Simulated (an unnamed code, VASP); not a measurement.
# Cross-check of BaS between VASP and the unnamed code, part 2 of 2

Aim: how closely do two programs agree when they are given the same cell, functional and k mesh? The cell is taken from a series of VASP runs on this material, whose earlier steps may have relaxed, scaled or displaced it; both programs get it as it stands.

VASP 6.6.1 and the unnamed code.

So far: Starting point; VASP: band structure, PBE0.

## 3. The unnamed code: band structure, PBE0

Level of this step: the unnamed code beside VASP: Kohn-Sham DFT, plane waves, PBE0 (unnamed code).

The unnamed code runs on its default PAW (the set named soft_2) files.

The same cell, functional, mesh and smearing now go to the unnamed code, which takes its cutoff from its data sets.

Input file input.yaml:

```yaml
crystal:
  lattice:
    - [0.0, 3.19375, 3.19375]
    - [3.19375, 0.0, 3.19375]
    - [3.19375, 3.19375, 0.0]
  atoms:
    - { symbol: Ba, position: [0.0, 0.0, 0.0] }
    - { symbol: S, position: [0.5, 0.5, 0.5] }
hamiltonian:
  xc: pbe0
  pseudopotentials: { kind: paw }
kpoints:
  mp_grid: { grid: [4, 4, 4] }
  band_path:
    path:
      - [0.0, 0.0, 0.0]
      - [0.5, 0.0, 0.5]
      - [0.5, 0.22222, 0.72222]
      - [0.40278, 0.34722, 0.75]
      - [0.125, 0.125, 0.25]
      - [0.27778, 0.27778, 0.27778]
      - [0.55556, 0.38889, 0.55556]
      - [0.58333, 0.25, 0.66667]
      - [0.5, 0.30556, 0.69444]
      - [0.48611, 0.48611, 0.52778]
      - [0.625, 0.25, 0.625]
      - [0.5, 0.0, 0.5]
    npoints: 1
scf:
  occupations: { method: gaussian, width: 0.03 }
  n_extra_bands: 7
output:
  forces: true
  stress: true
  eigenvalues: true
```

Command:

```console
$ dft run input.yaml --threads 4 --pin off --max-ram 9216MiB --backend cpu --events-out ev --progress --plain --runs-dir out
```

Numbers of over 12 decimals in the logs are rounded to 6 here.

Log:

```text
Warning: output.stress: scf.convergence.dr2_threshold = 1e-7 eV (the SCF's general default) is looser than the 2e-10 eV advised for a printed stress (1e-10 eV for each atom of the cell: 2). What an SCF threshold leaves in a stress goes as its square root, and in the free energy as the threshold itself, and one threshold admits the most on a small cell: [figures from the program's tests cut] Set scf.convergence.dr2_threshold to 2e-10 eV or tighter. The threshold is an SCF's pass mark: one that does not reach it within its budget of iterations ends unconverged, or closes short of it on a stop that the run arms, and scf.convergence.dr2_threshold's page says what that costs each kind of run
Warning: output.stress: scf.exx.energy_threshold = 1e-6 eV is looser than the 2e-8 eV advised for a stress under a hybrid functional (1e-8 eV for each atom of the cell: 2). Every SCF of the exchange loop can meet its threshold on dr2 while the loop round them stops early: no threshold on dr2 bounds what that leaves in the stress. Set scf.exx.energy_threshold to 2e-8 eV or tighter. The threshold is the loop's pass mark: a loop that does not reach it within its budget of cycles ends unconverged, and scf.exx.energy_threshold's page has the law
scf.n_extra_bands = 7 over 8 filled bands (N_el = 16.0): the run solves 15 bands
Engine: dft, aarch64-unknown-linux-gnu
Pseudopotentials: kind: paw
Pseudopotential: Ba, paw, valence charge 10, recommended cutoff 420 eV (normal), Ba.paw
Pseudopotential: S, paw, valence charge 6, recommended cutoff 420 eV (normal), S.paw
Functional definition: PBE0
  parameter a = 0.25
  parameter kappa = 0.804
  parameter beta = 0.066725
  exchange = (1 - a)*pbe_x(kappa = kappa, mu = beta*pi^2/3) + a*exact_x
  correlation = pbe_c(beta = beta)
Crystal: 2 atoms, lattice volume = 65.153 Å³
Basis set: ecut = 420 eV, 1243 PW (Γ), exchange–correlation on 64×64×64 points (8 copies of the dense FFT grid, shifted against one another)
Bands: 15, of which v1, the nominal top of the filled ones, is band 8 counted from 1 (7 counted from 0)
Symmetry: 48 space group operations
Space group: Fm-3m (ITA 225), of the structure as read, at distance tolerance 4.0e-5 Å
k-points: 8 of 64
Non-local potential: Ba, projectors of the file, l = 0: 3, l = 1: 2, l = 2: 2, l = 3: 2
Non-local potential: S, projectors of the file, l = 0: 2, l = 1: 2, l = 2: 2
PAW form: soft (Blöchl's): semilocal exchange-correlation on the pseudo side does not see the compensation charge
PAW frozen core: Ba, regenerated for the run's functional, and the local potential with it (the file was generated under x = pbe(κ = 0.804, μ = 0.219515), c = pbe(β = 0.066725))
PAW frozen core: S, regenerated for the run's functional, and the local potential with it (the file was generated under x = pbe(κ = 0.804, μ = 0.219515), c = pbe(β = 0.066725))
PAW one-centre angular grid: Ba, 194 points (default); XC on 64 Gauss nodes
PAW one-centre angular grid: S, 110 points (default); XC on 64 Gauss nodes
Initial density: superposition of atomic densities (neutral atoms: chi_scale 0, normalization atom), corrected by the library's trained network
Initial wavefunctions: pseudopotential atomic-orbital guess
Functional: x = pbe(κ = 0.804, μ = 0.219515), c = pbe(β = 0.066725), warm-up for x = 0.75 pbe(κ = 0.804, μ = 0.219515) + 0.25 exact, c = pbe(β = 0.066725)
SCF iter   1: F=—  HF=-6855.855269 eV  |F-HF|=—  |Δ(HF+E_count)|=         —  Δρ=1.12e-3  dr2=1.63e-3  ethr=1.77e-3  ⟨swp⟩=14.4  Hψ=798  notcnv=0
preconditioner: auto → none  [insulator: Δε(μ)=2.168 eV  Ē_g=13.041 eV  σ=0.030 eV  W_gap=1.00  n_scr=14 (ndim 8)  ℏωp=17.2 eV  f_vac=0.000  D(μ)=0.00/eV (n_scr^D=0)]
SCF iter   2: F=-6855.855170 eV  HF=-6855.855288 eV  |F-HF|=1.19e-4  |Δ(HF+E_count)|=   1.90e-5  Δρ=4.25e-4  dr2=1.72e-4  ethr=1.02e-5  ⟨swp⟩=5.9  Hψ=409  notcnv=0  defer=7
SCF 1 stopped early in 2 iterations: F = -6855.855170 eV  dr2 = 1.72e-4
  greatest PAW one-centre occupation: 0.955 electrons in one spin orbital (limit 2), on the Ba atom at site 0 (counted from 0), in its partial waves of l = 0
Initial density: handed on by an earlier stage of this run
Initial wavefunctions: those handed on with the density
Functional: x = 0.75 pbe(κ = 0.804, μ = 0.219515) + 0.25 exact, c = pbe(β = 0.066725)
Frozen-core exchange: fock
SCF iter   1: F=—  HF=-6860.627689 eV  |F-HF|=—  |Δ(HF+E_count)|=         —  Δρ=2.97e-3  dr2=1.19e-2  ethr=1.08e-5  ⟨swp⟩=9.4  Hψ=674  notcnv=0
preconditioner: auto → none  [insulator: Δε(μ)=3.858 eV  Ē_g=15.572 eV  σ=0.030 eV  W_gap=1.00  n_scr=14 (ndim 8)  ℏωp=17.2 eV  f_vac=0.000  D(μ)=0.00/eV (n_scr^D=0)]
SCF iter   2: F=—  HF=-6860.623342 eV  |F-HF|=—  |Δ(HF+E_count)|=   4.35e-3  Δρ=1.28e-3  dr2=1.39e-3  ethr=1.08e-5  ⟨swp⟩=4.1  Hψ=406  notcnv=0
SCF iter   3: F=—  HF=-6860.627414 eV  |F-HF|=—  |Δ(HF+E_count)|=   4.07e-3  Δρ=7.38e-4  dr2=4.26e-4  ethr=5.30e-6  ⟨swp⟩=5.1  Hψ=336  notcnv=0  defer=4
SCF iter   4: F=—  HF=-6860.627299 eV  |F-HF|=—  |Δ(HF+E_count)|=   1.15e-4  Δρ=2.75e-4  dr2=6.72e-5  ethr=2.48e-6  ⟨swp⟩=3.0  Hψ=206  notcnv=0  defer=2
SCF iter   5: F=—  HF=-6860.627407 eV  |F-HF|=—  |Δ(HF+E_count)|=   1.09e-4  Δρ=8.69e-5  dr2=1.47e-5  ethr=2.67e-7  ⟨swp⟩=4.4  Hψ=256  notcnv=0  defer=3
iter 6 solved again at ethr=9.89e-10 eV; its pass at ethr=6.66e-8 eV (dr2=1.58e-7 eV) is discarded
SCF iter   6: F=-6860.627405 eV  HF=-6860.627405 eV  |F-HF|=1.47e-7  |Δ(HF+E_count)|=   2.59e-6  Δρ=1.89e-5  dr2=5.00e-7  ethr=9.89e-10  ⟨swp⟩=5.0  Hψ=658  notcnv=0
eigensolver tolerance schedule calibrated: the retry pair's looser diagonalisation under-reported the residual by θ = 0.32 (0.17/decade); ethr = c·dr2/N_el runs at the constant in force after the calibration composes with the one it found (an armed cap, an earlier calibration), c = 3.3e-2
SCF 2 stopped early in 6 iterations: F = -6860.627405 eV  dr2 = 5.00e-7
hybrid outer 1: dexx = +5.029e-3 eV, tail = 6.71e-6 eV
Frozen-core exchange: fock
SCF iter   1: F=—  HF=-6860.627413 eV  |F-HF|=—  |Δ(HF+E_count)|=         —  Δρ=1.50e-5  dr2=5.80e-8  ethr=2.10e-7  ⟨swp⟩=7.0  Hψ=370  notcnv=0
preconditioner: auto → none  [insulator: Δε(μ)=3.808 eV  Ē_g=15.562 eV  σ=0.030 eV  W_gap=1.00  n_scr=14 (ndim 8)  ℏωp=17.2 eV  f_vac=0.000  D(μ)=0.00/eV (n_scr^D=0)]
SCF iter   2: F=—  HF=-6860.627413 eV  |F-HF|=—  |Δ(HF+E_count)|=   1.29e-7  Δρ=9.36e-6  dr2=2.93e-8  ethr=1.03e-10  ⟨swp⟩=5.4  Hψ=393  notcnv=0  defer=2
SCF iter   3: F=-6860.627413 eV  HF=-6860.627413 eV  |F-HF|=3.38e-9  |Δ(HF+E_count)|=   3.00e-9  Δρ=4.19e-6  dr2=4.33e-9  ethr=5.72e-11  ⟨swp⟩=3.6  Hψ=262  notcnv=0  defer=1
SCF 3 converged in 3 iterations: F = -6860.627413 eV  dr2 = 4.33e-9
  Residual-converged pass: ⟨swp⟩=3.4  Hψ=242  notcnv=0  max |occ|·‖R‖ = 2.4e-6 eV (tolerance 2.4e-6 eV)  dr2=4.21e-9  dr2_onsite=5.90e-11  max |Δocc| = 0.0e0
hybrid outer 2: dexx = +1.104e-7 eV, tail = 1.43e-8 eV, Δε = 7.43e-4 eV (about 3.92e-5 eV left of the loop's levels)
NSCF: frozen V_eff on 12 k-points
hybrid SCF converged: 2 outer / 9 inner (+2 warm-up), last move |dexx| = 1.10e-7 eV, tail = 1.43e-8 eV
Stability not checked: this state was not tested for a lower state beside it, because the functional holds exact exchange (a hybrid, or Hartree-Fock), whose exchange loop this test does not read (fock_operator; see scf.lower_state_search)
Free energy (F): -6860.627413 eV
Frozen-core exchange: fock
Harris-Foulkes:  -6860.627413 eV  (|F-HF|=3.38e-9)
Internal energy: -6860.627413 eV  (E = F + TS)
E sigma→0 (E₀):  -6860.627413 eV
Fermi energy:    6.680919 eV
--- Per-component energies (eV) ---
  E_band       = -77.910899
  E_kinetic    = 276.285869
  E_local      = -401.043332  (includes V_loc(G=0)·N_el)
  E_nonlocal   = 84.645608
  E_hartree    = 127.314637
  E_xc         = -205.726060
  E_vxc        = -174.314448  (∫ρ·V_xc dr)
  E_exx        = -36.942183  (= α·E_x^exact, valence–valence)
  E_paw        = -5854.684265  (= ΣΔE_a)
  E_vpaw       = -44.229065  (= ΣTr[D̂ρ^β])
  E_aug_tail   = -0.000000  (compensation charges beyond the density's cutoff)
  E_ewald      = -850.237565
  E_core_change = -0.240120  (= ΣΔE_core)
  E_smearing   = -0.000000  (= −TS)
  E_closure    = -0.000001  (closes the sum)
  Σ components = -6860.627413   (vs F -6860.627413, Δ=-9.09e-13)
--- Forces (eV/Å), atoms counted from 1 ---
  atom   1  Ba    -0.00000000     0.00000000     0.00000000
  atom   2  S      0.00000000    -0.00000000    -0.00000000
  max |Σ_I F_I| component: 5.42e-30 eV/Å
--- Stress (GPa, compression-positive) ---
        0.433828      -0.000000       0.000000
        0.000000       0.433828      -0.000000
        0.000000      -0.000000       0.433828
  P = ⅓ Tr σ = 0.4338 GPa (4.338 kbar)
--- Band table (eV; the first three rows and the last of 8) ---
  k-point 0: bands = [... 4 lower, -6.6507, 4.7766, 4.7766, 4.7766, 10.1193, 10.5096, 10.5096, 10.5096, ... 3 higher]
  k-point 1: bands = [... 4 lower, -5.5996, 3.5898, 4.1470, 4.1470, 10.6387, 11.4226, 11.4226, 11.9979, ... 3 higher]
  k-point 2: bands = [... 4 lower, -5.0740, 2.7237, 3.6559, 3.6559, 12.0415, 12.3046, 13.1741, 13.1741, ... 3 higher]
  k-point 7: bands = [... 4 lower, -5.7769, 3.6010, 4.2833, 4.2833, 10.8413, 10.8413, 13.0943, 13.6273, ... 3 higher]
```

The job ended after 34 s (4 threads of Arm Neoverse N1, shared host; peak memory 0.76 GiB; 2 min of CPU time).

Reading the cycles: dr2 is the Hartree energy of the density residual (eV), the measure of convergence; HF is the Harris–Foulkes estimate of the energy, which meets the free energy F at convergence.

## 4. Comparison

Known differences besides the potentials themselves: exact exchange at q = 0 is treated differently, which shows on coarse meshes; VASP keeps PBE cores, the unnamed code makes them for the functional; the cutoff is 420 eV in the unnamed code and 350 eV in VASP; VASP takes a coarser grid for exact exchange (PRECFOCK = Fast). Total energies have different zeros and are not compared.

Both answers:

```
                     quantity  unnamed  VASP  difference
gap over the path points (eV)   3.809  3.713      +0.095
```

Levels at points of the path, from each program's valence-band top (eV; 3 filled, then empty):

```
k (reciprocal lattice)                           unnamed                              VASP
     0.000 0.000 0.000     0.00 0.00 0.00 5.34 5.73 5.73     0.00 0.00 0.00 5.25 5.64 5.64
     0.500 0.000 0.500  -0.55 -0.14 -0.14 3.81 7.93 8.01  -0.62 -0.17 -0.17 3.71 7.83 7.91
     0.500 0.222 0.722  -1.15 -0.52 -0.46 5.66 6.49 8.30  -1.20 -0.58 -0.52 5.62 6.48 8.22
     0.403 0.347 0.750  -1.01 -0.59 -0.55 5.08 7.60 8.58  -1.07 -0.64 -0.62 5.03 7.61 8.51
     0.125 0.125 0.250  -0.96 -0.58 -0.16 5.64 6.12 6.30  -1.00 -0.62 -0.18 5.59 6.05 6.21
     0.278 0.278 0.278  -1.35 -0.72 -0.72 5.96 6.85 6.85  -1.41 -0.77 -0.77 5.93 6.80 6.80
     0.556 0.389 0.556  -1.72 -0.99 -0.91 6.50 7.25 8.32  -1.80 -1.06 -0.97 6.49 7.23 8.28
     0.583 0.250 0.667  -1.04 -0.56 -0.55 5.16 7.40 8.53  -1.10 -0.62 -0.62 5.10 7.41 8.46
     0.500 0.306 0.694  -1.25 -0.60 -0.56 6.14 6.20 8.47  -1.31 -0.67 -0.63 6.12 6.18 8.41
     0.486 0.486 0.528  -2.03 -1.11 -1.11 7.20 7.49 8.38  -2.11 -1.18 -1.18 7.27 7.41 8.29
```

Among the levels compared at these points, filled levels agree within 77 meV and empty ones within 96 meV.

## 5. What came out

| Property | Result |
| --- | --- |
| difference in gap over the path points (band structure, PBE0) | 0.095 eV |

The difference in gap over the path points is 0.095 eV (band structure, PBE0), beyond the 0.08 eV picked in this series as the mark of a large difference. How closely two codes agree says nothing of how well the functional describes the real material.

[Lines on the potential files, build, host, timing and source positions are cut from VASP's logs without a mark.]

[Logs are printed without paths, hosts, clocks, repeated set-up lines and the standing remarks that a program may print on its own settings, such as how far it seeks lower states.]

[Hosts, paths, dates, database ids (printed as entryN), source tags and the programs' standing remarks are cut or masked in the printed files.]
